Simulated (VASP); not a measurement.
A run of VASP 6.6.1:

File INCAR:

```
SYSTEM = LiRh
  ALGO = Normal
  BPARAM = 20.0
  CPARAM = 0.0093
  EDIFF = 1E-6
  EDIFFG = -0.01
  ENCUT = 600
  GGA = PS
  IBRION = 2
  ISIF = 3
  ISMEAR = -1
  IVDW_NL = 2
  LASPH = .True.
  LCHARG = .False.
  LREAL = .False.
  LUSE_VDW = .True.
  LWAVE = .False.
  NELM = 100
  NSW = 40
  PREC = Accurate
  SIGMA = 0.05
```

File KPOINTS:

```
k-points
0
Gamma
  11 11 6
  0 0 0
```

POSCAR

```
LiRh
1.0
    2.6523004602      0.0000000000      0.0000000000
   -1.3261502301      2.2969595770      0.0000000000
    0.0000000000      0.0000000000      4.3266044100
Rh Li
1 1
Direct
    0.6666666667      0.3333333333      0.0000000000
    0.0000000000      0.0000000000      0.5000000000
```

Potentials or basis: VASP PAW PBE potentials, release 64 (Rh_pv, Li_sv).

Launch:

```console
$ cat potpaw_PBE.64/Rh_pv/POTCAR potpaw_PBE.64/Li_sv/POTCAR > POTCAR
$ mpirun -np 1 vasp_std > vasp.out
```

Hardware: 1 thread of AMD EPYC 7R43 64-Core Processor (Zen 3), on a shared host.

Task: How long does it take, and how much memory?

Result: Run time: 2.7 min on 1 thread of AMD EPYC 7R43 64-Core Processor (Zen 3) (shared host), peak memory 0.24 GiB. Counts: scf iterations 29, k points 64, ion steps 3.
